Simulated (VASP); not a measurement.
# PIr2 (Fm-3m) in VASP: further runs, part 2 of 2

VASP 6.6.1.

## Step 4: Single point, PBEsol (12.84 Å³/atom)

This run uses another cell than the first one, of 12.84 Å³/atom.

Input file INCAR:

```
SYSTEM = PIr2
ALGO = Normal ; EDIFF = 1E-7
ENCUT = 520 ; GGA = PS
ISIF = 2 ; ISMEAR = 0
LASPH = .True. ; LCHARG = .True.
LELF = .True. ; LREAL = .False.
LVHAR = .True. ; LWAVE = .False.
NBANDS = 18 ; NELM = 100
PREC = Accurate ; SIGMA = 0.1
```

Input file KPOINTS:

```
k-points
0
Gamma
  14 14 14
  0 0 0
```

Input file POSCAR:

```
PIr2
1.0
    0.0000000000      2.6806431042      2.6806431042
    2.6806431042      0.0000000000      2.6806431042
    2.6806431042      2.6806431042      0.0000000000
P Ir
1 2
Direct
    0.0000000000      0.0000000000      0.0000000000
    0.2500000000      0.2500000000      0.2500000000
    0.7500000000      0.7500000000      0.7500000000
```

Potentials or basis: VASP PAW PBE potentials, release 64 (P, Ir).

The run is started by

```sh
$ cat potpaw_PBE.64/P/POTCAR potpaw_PBE.64/Ir/POTCAR > POTCAR
$ mpirun -np 1 vasp_std > vasp.out
```

OUTCAR:

```text
SYSTEM = PIr2
   EDIFF = 1E-7
   ENCUT = 520
   GGA = PS
   ISIF = 2
   ISMEAR = 0
   LASPH = .True.
   LREAL = .False.
   NELM = 100
   PREC = Accurate

 ion  position               nearest neighbor table
   1  0.000  0.000  0.000-   3 2.32   3 2.32   3 2.32   2 2.32   3 2.32   2 2.32   2 2.32   2 2.32

   2  0.250  0.250  0.250-   1 2.32   1 2.32   1 2.32   1 2.32   3 2.68   3 2.68   3 2.68   3 2.68
                             3 2.68   3 2.68
   3  0.750  0.750  0.750-   1 2.32   1 2.32   1 2.32   1 2.32   2 2.68   2 2.68   2 2.68   2 2.68
                             2 2.68   2 2.68

  LATTYP: Found a face centered cubic cell.
 ALAT       =     5.3612862084

  Lattice vectors:

 A1 = (   0.0000000000,   2.6806431042,   2.6806431042)
 A2 = (   2.6806431042,   0.0000000000,   2.6806431042)
 A3 = (   2.6806431042,   2.6806431042,   0.0000000000)

Analysis of symmetry for initial positions (statically):
=====================================================================
 Subroutine PRICEL returns:
 Original cell was already a primitive cell.

 Routine SETGRP: Setting up the symmetry group for a
 face centered cubic supercell.

 Subroutine GETGRP returns: Found 48 space group operations
 (whereof 48 operations were pure point group operations)
 out of a pool of 48 trial point group operations.

The static configuration has the point symmetry O_h .

Analysis of symmetry for dynamics (positions and initial velocities):
=====================================================================
 Subroutine PRICEL returns:
 Original cell was already a primitive cell.

 Routine SETGRP: Setting up the symmetry group for a
 face centered cubic supercell.

 Subroutine GETGRP returns: Found 48 space group operations
 (whereof 48 operations were pure point group operations)
 out of a pool of 48 trial point group operations.

The dynamic configuration has the point symmetry O_h .

 Subroutine INISYM returns: Found 48 space group operations
 (whereof 48 operations are pure point group operations),
 and found     1 'primitive' translations

----------------------------------------------------------------------------------------

                                     Primitive cell

  volume of cell :      38.5254

  direct lattice vectors                    reciprocal lattice vectors
     0.000000000  2.680643104  2.680643104    -0.186522405  0.186522405  0.186522405
     2.680643104  0.000000000  2.680643104     0.186522405 -0.186522405  0.186522405
     2.680643104  2.680643104  0.000000000     0.186522405  0.186522405 -0.186522405

  length of vectors
     3.791001834  3.791001834  3.791001834     0.323066283  0.323066283  0.323066283

  position of ions in fractional coordinates (direct lattice)
     0.000000000  0.000000000  0.000000000
     0.250000000  0.250000000  0.250000000
     0.750000000  0.750000000  0.750000000

  ion indices of the primitive-cell ions
   primitive index   ion index
                 1           1
                 2           2
                 3           3

----------------------------------------------------------------------------------------

 KPOINTS: k-points

Automatic generation of k-mesh.
 Grid dimensions read from file:
 generate k-points for:   14   14   14

 Generating k-lattice:

  Cartesian coordinates                     Fractional coordinates (reciprocal lattice)
    -0.013323029  0.013323029  0.013323029     0.071428571  0.000000000  0.000000000
     0.013323029 -0.013323029  0.013323029     0.000000000  0.071428571  0.000000000
     0.013323029  0.013323029 -0.013323029     0.000000000  0.000000000  0.071428571

  Length of vectors
     0.023076163  0.023076163  0.023076163

  Shift w.r.t. Gamma in fractional coordinates (k-lattice)
     0.000000000  0.000000000  0.000000000

 Subroutine IBZKPT returns following result:
 ===========================================

 Found    104 irreducible k-points:

 Following reciprocal coordinates:
            Coordinates               Weight
  0.000000  0.000000  0.000000      1.000000
  0.071429  0.000000  0.000000      8.000000
  0.142857  0.000000  0.000000      8.000000
  0.214286  0.000000  0.000000      8.000000
  0.285714  0.000000  0.000000      8.000000
  0.357143  0.000000  0.000000      8.000000
[... 16 lines left out ...]
  0.214286  0.142857  0.000000     24.000000
  0.285714  0.142857  0.000000     24.000000
 [... further k-points ...]
   k-points           NKPTS =    104   k-points in BZ     NKDIM =    104   number of bands    NBANDS=     18
   number of dos      NEDOS =    301   number of ions     NIONS =      3
   total plane-waves  NPLWV =  21952
   dimension x,y,z NGX =    28 NGY =   28 NGZ =   28
   dimension x,y,z NGXF=    56 NGYF=   56 NGZF=   56
   ions per type =               1   2
   NGX,Y,Z   is equivalent  to a cutoff of  12.28, 12.28, 12.28 a.u.
   NGXF,Y,Z  is equivalent  to a cutoff of  24.56, 24.56, 24.56 a.u.
 SYSTEM =  PIr2
   PREC   = accura    normal or accurate (medium, high low for compatibility)
   ISTART =      0    job   : 0-new  1-cont  2-samecut
   ICHARG =      2    charge: 1-file 2-atom 10-const
   ISPIN  =      1    spin polarized calculation?
   LNONCOLLINEAR =      F non collinear calculations
   LSORBIT =      F    spin-orbit coupling
   LASPH  =      T    aspherical Exc in radial PAW
   ENCUT  =  520.0 eV  38.22 Ry    6.18 a.u.   7.05  7.05  7.05*2*pi/ulx,y,z
   NELM   =    100;   NELMIN=  2; NELMDL= -5     # of ELM steps
   EDIFF  = 0.1E-06   stopping-criterion for ELM
   LREAL  =      F    real-space projection
   EDIFFG = 0.1E-05   stopping-criterion for IOM
   NSW    =      0    number of steps for IOM
   IBRION =     -1    ionic relax: 0-MD 1-quasi-New 2-CG
   NFREE  =      0    steps in history (QN), initial steepest desc. (CG)
   ISIF   =      2    stress and relaxation
   ISYM   =      2    0-nonsym 1-usesym 2-fastsym
   POTIM  = 0.5000    time-step for ionic-motion
   TEBEG  =    0.0;   TEEND  =   0.0 temperature during run
   PSTRESS=    0.0 pullay stress
   NELECT =      23.0000    total number of electrons
   NUPDOWN=      -1.0000    fix difference up-down
   EMIN   =  10.00;   EMAX   =-10.00  energy-range for DOS
   EFERMI =   0.00;   METHOD = LEGACY
   ISMEAR =     0;   SIGMA  =   0.10  broadening in eV -4-tet -1-fermi 0-gaus
   EFERMI_NEDOS =   21; number of points for ismear=-14 and -15
   IALGO  =     38    algorithm
   IMIX   =      4    mixing-type and parameters
     AMIX     =   0.40;   BMIX     =  1.00
     AMIX_MAG =   1.60;   BMIX_MAG =  1.00
  volume/ion in A,a.u.               =      12.84        86.66
  Fermi-wavevector in a.u.,A,eV,Ry     =   1.378484  2.604957 25.854043  1.900219
  Thomas-Fermi vector in A             =   2.503541
   LORBIT       =      0    0 simple, 1 ext, 2 COOP (PROOUT), +10 PAW based schemes
   GGA     = PS    functional components
   LHFCALC =     F    Hartree Fock is set to
   AEXX    =    0.0000 exact exchange contribution
   IVDW    =     0    specifies the selected vdW correction
   LEPSILON=     F    determine dielectric tensor
   LRPA    =     F    only Hartree local field effects (RPA)
 non-spin polarized calculation
 Gauss-broadening in eV      SIGMA  =   0.10
  energy-cutoff  :      520.00
  volume of cell :       38.53
 maximum number of plane-waves:      1056
   NGX = 15   NGY = 15   NGZ = 15

 number of electron      23.0000001 magnetization

 Free energy of the ion-electron system (eV)
  ---------------------------------------------------
  ext. energy  EPLUGINS =         0.00000000
  ---------------------------------------------------
  free energy    TOTEN  =       -26.28196967 eV

  energy without entropy =      -26.27898742  energy(sigma->0) =      -26.28047854

 E-fermi :  11.3971     XC(G=0): -13.6106

 val. band max:       11.3876754788   @ k =   0.5000   0.3571   0.1429
 cond. band min:      11.4353103810   @ k =  -0.1429   0.0714   0.0000
 fundamental gap:      0.0476349022
 Fermi energy:        11.3971245722

 k-point     1 :       0.0000    0.0000    0.0000
  band No.  band energies     occupation
      1      -4.0426      2.00000
      2       2.8334      2.00000
      3       2.8334      2.00000
      4       2.8334      2.00000
      5       4.5326      2.00000
      6       4.5326      2.00000
[... 481 lines left out ...]
      5       5.1376      2.00000
      6       5.6081      2.00000
[... 10 lines left out ...]
     17      19.3196      0.00000
     18      19.3957      0.00000

 [... further k-points ...]

------------------------ aborting loop because EDIFF is reached ----------------------------------------

  FORCE on cell =-STRESS in cart. coord.  units (eV):
  Direction    XX          YY          ZZ          XY          YZ          ZX
  --------------------------------------------------------------------------------------
  -------------------------------------------------------------------------------------
  Total        9.2345429      9.2345429      9.2345429     -0.0000000      0.0000000      0.0000000
  in kB      384.0422438    384.0422438    384.0422438     -0.0000000      0.0000000      0.0000000
  external PRESSURE =     384.0422438 kB  Pullay stress =       0.0000000 kB

 VOLUME and BASIS-vectors are now :
 -----------------------------------------------------------------------------
  energy-cutoff  :      520.00
  volume of cell :       38.53
      direct lattice vectors                 reciprocal lattice vectors
     0.000000000  2.680643104  2.680643104    -0.186522405  0.186522405  0.186522405
     2.680643104  0.000000000  2.680643104     0.186522405 -0.186522405  0.186522405
     2.680643104  2.680643104  0.000000000     0.186522405  0.186522405 -0.186522405

 POSITION                                       TOTAL-FORCE (eV/Angst)
 -----------------------------------------------------------------------------------
      0.00000      0.00000      0.00000         0.000000     -0.000000      0.000000
      1.34032      1.34032      1.34032         0.000000      0.000000      0.000000
      4.02096      4.02096      4.02096        -0.000000      0.000000     -0.000000
 -----------------------------------------------------------------------------------
    total drift:                                0.000000      0.000000     -0.000000

  FREE ENERGIE OF THE ION-ELECTRON SYSTEM (eV)
  ---------------------------------------------------
  free  energy   TOTEN  =       -26.2819696710 eV

  energy  without entropy=      -26.2789874175  energy(sigma->0) =      -26.28047854
```

OSZICAR:

```text
N       E                     dE             d eps       ncg     rms          rms(c)
DAV:   1     0.194950596917E+03    0.19495E+03   -0.10564E+04  3744   0.122E+03
DAV:   2    -0.179982277304E+02   -0.21295E+03   -0.20192E+03  3758   0.349E+02
DAV:   3    -0.273169031361E+02   -0.93187E+01   -0.91490E+01  4760   0.794E+01
DAV:   4    -0.274956451137E+02   -0.17874E+00   -0.17815E+00  4666   0.105E+01
DAV:   5    -0.274989727803E+02   -0.33277E-02   -0.33271E-02  4664   0.141E+00    0.323E+01
DAV:   6    -0.264292293745E+02    0.10697E+01   -0.23629E+00  5052   0.177E+01    0.129E+01
DAV:   7    -0.263125775028E+02    0.11665E+00   -0.12146E-01  4104   0.253E+00    0.563E+00
DAV:   8    -0.262824021148E+02    0.30175E-01   -0.26055E-02  4636   0.915E-01    0.762E-01
DAV:   9    -0.262820208401E+02    0.38127E-03   -0.18498E-03  4572   0.377E-01    0.379E-01
DAV:  10    -0.262819826869E+02    0.38153E-04   -0.26985E-04  4586   0.164E-01    0.130E-01
DAV:  11    -0.262819702595E+02    0.12427E-04   -0.26934E-05  4440   0.446E-02    0.254E-02
DAV:  12    -0.262819696831E+02    0.57643E-06   -0.25608E-06  4582   0.934E-03    0.540E-03
DAV:  13    -0.262819696710E+02    0.12053E-07   -0.17448E-07  4064   0.279E-03
   1 F= -.26281970E+02 E0= -.26280479E+02  d E =-.298225E-02
```

Wall time 49 s (1 thread of Intel Xeon Platinum 8488C (Sapphire Rapids), shared host); peak memory 0.21 GiB.

What came out:

```yaml
Free_energy: -26.2820 eV
Pressure: 38.4 GPa
Band_gap_on_the_k_mesh: zero (an odd number of electrons rules out a gap without spin polarisation)
```

Levels at points of the mesh, in eV from the Fermi level:
| k point | band 8 | band 9 | band 10 | band 11 | band 12 | band 13 | band 14 | band 15 | band 16 | band 17 |
| --- | --- | --- | --- | --- | --- | --- | --- | --- | --- | --- |
| (0.00, 0.00, 0.00) | -0.60 | -0.60 | 0.63 | 1.96 | 1.96 | 4.93 | 4.93 | 4.93 | 5.24 | 5.24 |
| (0.50, 0.00, 0.00) | -3.27 | -3.27 | -3.02 | -3.02 | -2.87 | 4.63 | 5.06 | 5.06 | 8.63 | 8.63 |
| (0.50, 0.50, 0.00) | -2.84 | -2.84 | -1.09 | -1.09 | -0.02 | 1.78 | 2.07 | 6.16 | 7.38 | 8.23 |

Caveat: the cell stands under pressure; the PAW data sets were made with another functional, which shifts forces and pressure a little; spin-orbit coupling is left out, which moves the levels of the heavy elements.

## Step 5: Overview

| task | cell | cutoff (eV) | gap on the mesh (eV) | pressure (GPa) |
| --- | --- | --- | --- | --- |
| single point | a = 3.912 Å, angles 60.0°, 3 atoms | 520 | none | 1.3 |
| relaxation of cell and atoms | relaxed from a = 3.914 Å, angles 60.0°, 3 atoms | 600 | none | 0.0 |
| single point | a = 3.791 Å, angles 60.0°, 3 atoms | 520 | none | 38.4 |

Alike in all rows: level PBEsol; potentials or basis VASP PAW PBE potentials, release 64 (P, Ir); no spin polarisation; k mesh 14 × 14 × 14; smearing gaussian 0.1 eV.

Caveats: the PAW data sets were made with another functional, which shifts forces and pressure a little; spin-orbit coupling is left out, which moves the levels of the heavy elements; the cell stands under pressure (at least some runs).

Total energies depend on the potentials used, so only differences within one code and one set of settings carry meaning.
